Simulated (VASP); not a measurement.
# Ta11Si24 (a cell with a defect) in VASP: notebook

The runs below take Ta11Si24 (a cell with a defect) through single point, with LDA.

Everything below comes from runs of VASP 6.6.1. Logs are shortened: lines on timing, memory, paths and dates and some standing lists are left out, and cuts for length are marked.

## 1. The cell of the first run

The cell holds a defect, 35 atoms: a = 8.120 Å, b = 8.120 Å, c = 9.560 Å, α = 72.88°, β = 72.88°, γ = 61.30°.

## 2. Single point, LDA

INCAR reads:

```
ALGO     = Normal         # electronic algorithm
EDIFF    = 1E-6           # SCF threshold, eV
ENCUT    = 520            # plane-wave cutoff, eV
GGA      = CA             # functional
ISIF     = 2              # what is computed and relaxed
ISMEAR   = 0              # smearing method
LASPH    = True           # aspherical terms in the spheres
LCHARG   = False          # write CHGCAR
LREAL    = Auto         
LWAVE    = False          # write WAVECAR
NBANDS   = 132            # bands
NELECT   = 218.0        
NELM     = 60             # most SCF steps
PREC     = Accurate       # precision mode
SIGMA    = 0.02           # smearing width, eV
```

KPOINTS reads:

```
k-points
0
Gamma
  2 2 1
```

POSCAR reads:

```
Ta11Si24
1.0
   -2.3900000000      4.1396010000      6.5640000000
    4.7800000000      0.0000000000      6.5640000000
    4.7800000000      8.2792030000      0.0000000000
Ta Si
11 24
Direct
   -0.0029233337      0.5025115421     -0.0039142131
    0.4187092227      0.4142129284      0.0399990051
   -0.0007298183      0.5008519999      0.4959077772
    0.4209086157      0.4132181362      0.5386907741
    0.3305640017      0.8323007150      0.5850936290
    0.4811354023     -0.0013747381      0.2319964141
    0.9129927369      0.9132575678      0.2942726919
    0.8267664047      0.3371379219      0.3378825189
    0.5028947456      0.0027626279      0.7442332804
    0.9240162940      0.9134230723      0.7927541124
    0.8357500281      0.3315915319      0.8340703022
    0.3307503010      0.1673266338      0.9859041653
    0.0944595884      0.7511851404      0.0474000931
    0.1493653521      0.0035337948      0.3494685466
    0.1665705346      0.3312687403      0.2495052300
    0.7524038074      0.0750101171      0.0448104059
    0.0072990063      0.1602608657      0.0853838257
    0.3329175090      0.1662889200      0.4883890813
    0.0775599484      0.7516601917      0.5429848453
    0.1705467914      0.0014428490      0.8451891241
    0.1680810767      0.3318412268      0.7467928262
    0.7606615835      0.0766840899      0.5424270366
    0.0061914819      0.1644159221      0.5855239611
    0.8272694144      0.6731867099      0.2396446500
    0.5805179795      0.2432775720      0.2876920872
    0.6644666122      0.5059305542      0.5907540071
    0.6682191726      0.8306589505      0.5035761588
    0.2523669929      0.5922442198      0.2809650088
    0.5018067644      0.6614426262      0.3332664045
    0.8293776578      0.6709000692      0.7426868768
    0.5796204303      0.2592951700      0.7892719489
    0.6648890795      0.4971637846      0.0916612990
    0.6613304847      0.8337411180     -0.0074578840
    0.2597225662      0.5767603710      0.7924015397
    0.5006520955      0.6684074718      0.8337593709
```

Potentials or basis: VASP PAW LDA potentials, release 64 (Ta_pv, Si).

Started as:

```sh
$ cat potpaw_LDA.64/Ta_pv/POTCAR potpaw_LDA.64/Si/POTCAR > POTCAR
$ mpirun -np 1 vasp_std > vasp.out
```

OUTCAR:

```text
EDIFF = 1E-6
   ENCUT = 520
   GGA = CA
   ISIF = 2
   ISMEAR = 0
   LASPH = True
   LREAL = Auto
   NELECT = 218.0
   NELM = 60
   PREC = Accurate

 ion  position               nearest neighbor table
   1  0.997  0.503  0.996-  32 2.60  34 2.61  17 2.62  13 2.70  24 2.72  33 2.76  21 2.77  12 2.77
                            30 2.79  15 2.80  10 3.20  11 3.20   2 3.27   8 3.31
   2  0.419  0.414  0.040-  35 2.60  32 2.60  15 2.60  12 2.65  34 2.71  31 2.72  25 2.72  28 2.73
                            13 2.74  16 2.79   6 3.21  11 3.23   1 3.27
   3  0.999  0.501  0.496-  26 2.58  23 2.59  19 2.59  28 2.66  27 2.74  15 2.74  30 2.75  18 2.77
                            21 2.78  24 2.83   7 3.19   8 3.20   4 3.27  11 3.27
   4  0.421  0.413  0.539-  29 2.56  21 2.59  18 2.63  26 2.64  31 2.73  34 2.78  25 2.78  22 2.80
                            19 2.82  28 2.83   8 3.15   9 3.19   5 3.26   3 3.27
   5  0.331  0.832  0.585-  34 2.57  19 2.60  18 2.60  27 2.61  14 2.70  23 2.72  26 2.73  35 2.76
                            29 2.79  20 2.86  10 3.18   9 3.25   4 3.26   6 3.34
   6  0.481  0.999  0.232-  29 2.56  14 2.58  16 2.60  12 2.66  33 2.67  15 2.69  25 2.70  24 2.79
                            18 2.82  27 3.03   2 3.21   5 3.34   7 3.43
   7  0.913  0.913  0.294-  27 2.56  24 2.58  14 2.58  17 2.61  13 2.72  16 2.73  22 2.73  28 2.74
                            19 2.74  25 2.74   3 3.19   8 3.30   6 3.43
   8  0.827  0.337  0.338-  22 2.57  24 2.61  15 2.62  25 2.66  29 2.69  32 2.71  14 2.72  26 2.79
                            23 2.79  17 2.82   4 3.15   3 3.20   7 3.30   1 3.31
   9  0.503  0.003  0.744-  22 2.57  20 2.59  35 2.60  31 2.62  12 2.68  27 2.71  33 2.71  30 2.73
[... 15 lines left out ...]
  17  0.007  0.160  0.085-  12 2.54   7 2.61   1 2.62  16 2.63  20 2.65  14 2.78  11 2.79  32 2.81
                             8 2.82
  18  0.333  0.166  0.488-  25 2.52  23 2.55   5 2.60   4 2.63  15 2.67   3 2.77  27 2.78   6 2.82
                             9 2.82  21 2.83  14 3.13
  19  0.078  0.752  0.543-  14 2.50  30 2.53   3 2.59   5 2.60  22 2.66  10 2.74   7 2.74  34 2.82
                             4 2.82  28 2.83
  20  0.171  0.001  0.845-  13 2.54  21 2.56   9 2.59  10 2.64  17 2.65  35 2.75  11 2.76  23 2.83
                             5 2.86  12 3.02
  21  0.168  0.332  0.747-  20 2.56  11 2.58   4 2.59  34 2.61  12 2.65   9 2.75   1 2.77   3 2.78
                            30 2.81  18 2.83
  22  0.761  0.077  0.542-   9 2.57   8 2.57  23 2.58  27 2.59  19 2.66   7 2.73  10 2.75   4 2.80
                            31 2.80  25 2.86  14 3.02
  23  0.006  0.164  0.586-  18 2.55  22 2.58  10 2.58   3 2.59  14 2.62   5 2.72  11 2.75   8 2.79
                            26 2.83  20 2.83
  24  0.827  0.673  0.240-  29 2.57   7 2.58  13 2.60   8 2.61   1 2.72  33 2.73   6 2.79  15 2.82
                             3 2.83  27 2.84  16 3.11  32 3.14
  25  0.581  0.243  0.288-  18 2.52  32 2.56   8 2.66   6 2.70  16 2.71   2 2.72   7 2.74   4 2.78
                            28 2.81  22 2.86
  26  0.664  0.506  0.591-  31 2.53  27 2.53   3 2.58   4 2.64  35 2.68  11 2.72   5 2.73   8 2.79
                            29 2.81  23 2.83  30 3.12
  27  0.668  0.831  0.504-  26 2.53   7 2.56  22 2.59   5 2.61  30 2.65   9 2.71   3 2.74  18 2.78
                            24 2.84   6 3.03
  28  0.252  0.592  0.281-  29 2.55  13 2.59  15 2.64   3 2.66   2 2.73   7 2.74  25 2.81  19 2.83
                             4 2.83  32 3.14
  29  0.502  0.661  0.333-  28 2.55   4 2.56   6 2.56  24 2.57  32 2.68   8 2.69   5 2.79  26 2.81
                            14 2.88
  30  0.829  0.671  0.743-  19 2.53  35 2.56  11 2.61  10 2.63  27 2.65   9 2.73  33 2.74   3 2.75
                             1 2.79  21 2.81  26 3.12
  31  0.580  0.259  0.789-  26 2.53  12 2.56  11 2.59   9 2.62  34 2.64   2 2.72   4 2.73  22 2.80
                            16 2.83  10 2.86
  32  0.665  0.497  0.092-  25 2.56   1 2.60   2 2.60  33 2.60  29 2.68   8 2.71  17 2.81  35 2.82
[... 42 lines left out ...]
   TEBEG  =    0.0;   TEEND  =   0.0 temperature during run
   PSTRESS=    0.0 pullay stress
   NELECT =     218.0000    total number of electrons
   NUPDOWN=      -1.0000    fix difference up-down
   EMIN   =  10.00;   EMAX   =-10.00  energy-range for DOS
   EFERMI =   0.00;   METHOD = LEGACY
   ISMEAR =     0;   SIGMA  =   0.02  broadening in eV -4-tet -1-fermi 0-gaus
   EFERMI_NEDOS =   21; number of points for ismear=-14 and -15
   IALGO  =     38    algorithm
   IMIX   =      4    mixing-type and parameters
     AMIX     =   0.40;   BMIX     =  1.00
     AMIX_MAG =   1.60;   BMIX_MAG =  1.00
  volume/ion in A,a.u.               =      14.84       100.17
  Fermi-wavevector in a.u.,A,eV,Ry     =   1.225619  2.316083 20.437868  1.502141
  Thomas-Fermi vector in A             =   2.360650
   LORBIT       =      0    0 simple, 1 ext, 2 COOP (PROOUT), +10 PAW based schemes
   GGA     = CA    functional components
   LHFCALC =     F    Hartree Fock is set to
   AEXX    =    0.0000 exact exchange contribution
   IVDW    =     0    specifies the selected vdW correction
   LEPSILON=     F    determine dielectric tensor
   LRPA    =     F    only Hartree local field effects (RPA)
 non-spin polarized calculation
 Gauss-broadening in eV      SIGMA  =   0.02
  energy-cutoff  :      520.00
  volume of cell :      519.54
 maximum number of plane-waves:     14043
   NGX = 31   NGY = 31   NGZ = 35

 number of electron     218.0000001 magnetization

 Free energy of the ion-electron system (eV)
  ---------------------------------------------------
  ext. energy  EPLUGINS =         0.00000000
  ---------------------------------------------------
  free energy    TOTEN  =      -291.46849067 eV

  energy without entropy =     -291.46113325  energy(sigma->0) =     -291.46481196

 E-fermi :   9.0223     XC(G=0): -12.0060

 val. band max:        9.0203606423   @ k =   0.0000   0.5000  -0.0000
 cond. band min:       9.0557069778   @ k =   0.0000   0.0000   0.0000
 fundamental gap:      0.0353463355
 Fermi energy:         9.0223146498

 k-point     1 :       0.0000    0.0000    0.0000
  band No.  band energies     occupation
      1     -25.3302      2.00000
      2     -25.2963      2.00000
      3     -25.2811      2.00000
      4     -25.2725      2.00000
      5     -25.2570      2.00000
      6     -25.2143      2.00000
[... 485 lines left out ...]
    120      10.9606      0.00000
    121      11.0294      0.00000
 [bands above 121 left out]

------------------------ aborting loop because EDIFF is reached ----------------------------------------

  FORCE on cell =-STRESS in cart. coord.  units (eV):
  Direction    XX          YY          ZZ          XY          YZ          ZX
  --------------------------------------------------------------------------------------
  -------------------------------------------------------------------------------------
  Total       -7.5687725    -16.7840142      5.3451058     -4.0010851     -2.0800462     -2.3084647
  in kB      -23.3410856    -51.7596627     16.4835937    -12.3388130     -6.4145853     -7.1189976
  external PRESSURE =     -19.5390515 kB  Pullay stress =       0.0000000 kB

 VOLUME and BASIS-vectors are now :
 -----------------------------------------------------------------------------
  energy-cutoff  :      520.00
  volume of cell :      519.54
      direct lattice vectors                 reciprocal lattice vectors
    -2.390000000  4.139601000  6.564000000    -0.104602514  0.060392288  0.076173068
     4.780000000  0.000000000  6.564000000     0.104602514 -0.060392288  0.076173063
     4.780000000  8.279203000  0.000000000     0.052301250  0.090588433 -0.038086529

 POSITION                                       TOTAL-FORCE (eV/Angst)
 -----------------------------------------------------------------------------------
      4.78028     12.37430      9.84330        -0.054277      0.015720     -0.075660
      1.17042      2.06445      5.46730         0.031154     -0.109477     -0.006388
      2.37626      8.24230      9.84680         0.035673     -0.014677      0.010656
      3.54415      6.20232      5.47521        -0.011952     -0.064931      0.055960
      5.98510      6.21251      7.63304        -0.004551     -0.014976     -0.085057
      4.73246      3.91245      9.71315         0.536450      1.498301      1.341416
[... 27 lines left out ...]
      5.92386      7.63560      5.49067        -0.029587      0.017721     -0.044510
      5.98380      8.97536      7.67371         0.021247     -0.031422      0.020165
 -----------------------------------------------------------------------------------
    total drift:                                0.006768     -0.000916     -0.003753

  FREE ENERGIE OF THE ION-ELECTRON SYSTEM (eV)
  ---------------------------------------------------
  free  energy   TOTEN  =      -291.4684906691 eV

  energy  without entropy=     -291.4611332525  energy(sigma->0) =     -291.46481196
```

Run time: 9.4 min. Hardware: 1 thread of Intel Xeon Platinum 8259CL at 2.50GHz (Skylake/Cascade Lake), shared host; peak memory 0.49 GiB.

Results:

| Item | Value |
| --- | --- |
| Free energy | -291.4685 eV |
| Largest force | 2.081 eV/Å |

Forces in eV/Å, atoms in the order of the input:
```
Ta  -0.054  0.016 -0.076
Ta   0.031 -0.109 -0.006
Ta   0.036 -0.015  0.011
Ta  -0.012 -0.065  0.056
Ta  -0.005 -0.015 -0.085
Ta   0.536  1.498  1.341
Ta  -0.001 -0.060 -0.057
Ta  -0.054 -0.081 -0.111
Ta  -0.047 -0.042 -0.024
Ta   0.004  0.015 -0.076
Ta   0.006 -0.061 -0.060
Si  -0.222  0.761 -0.395
Si   0.016 -0.063 -0.065
Si  -0.537 -0.250  0.264
Si   0.107  0.030 -0.030
Si  -0.227 -0.128  0.174
Si  -0.037 -0.243 -0.229
Si   0.045 -0.099 -0.050
Si  -0.008 -0.135  0.062
Si   0.033  0.009  0.011
Si   0.054  0.090  0.030
Si  -0.058 -0.020  0.002
Si  -0.137 -0.176 -0.047
Si  -0.048  0.018 -0.052
Si   0.174 -0.071 -0.015
Si  -0.065 -0.065 -0.070
Si  -0.056 -0.085 -0.153
Si   0.048 -0.043 -0.058
Si   0.093 -0.455  0.115
Si   0.008  0.034  0.025
Si   0.094 -0.067 -0.144
Si  -0.119 -0.061 -0.056
Si   0.408 -0.047 -0.209
Si  -0.030  0.018 -0.045
Si   0.021 -0.031  0.020
```

Caveat: the k points lie up to 0.70 Å⁻¹ apart; the cell carries a net charge on a neutralising background, which shifts energy and pressure; the cell is charged against a uniform background, so pressure and absolute levels hang on convention; spin-orbit coupling is left out, which moves the levels of the heavy elements.

(Continued in part 2 of 2.)
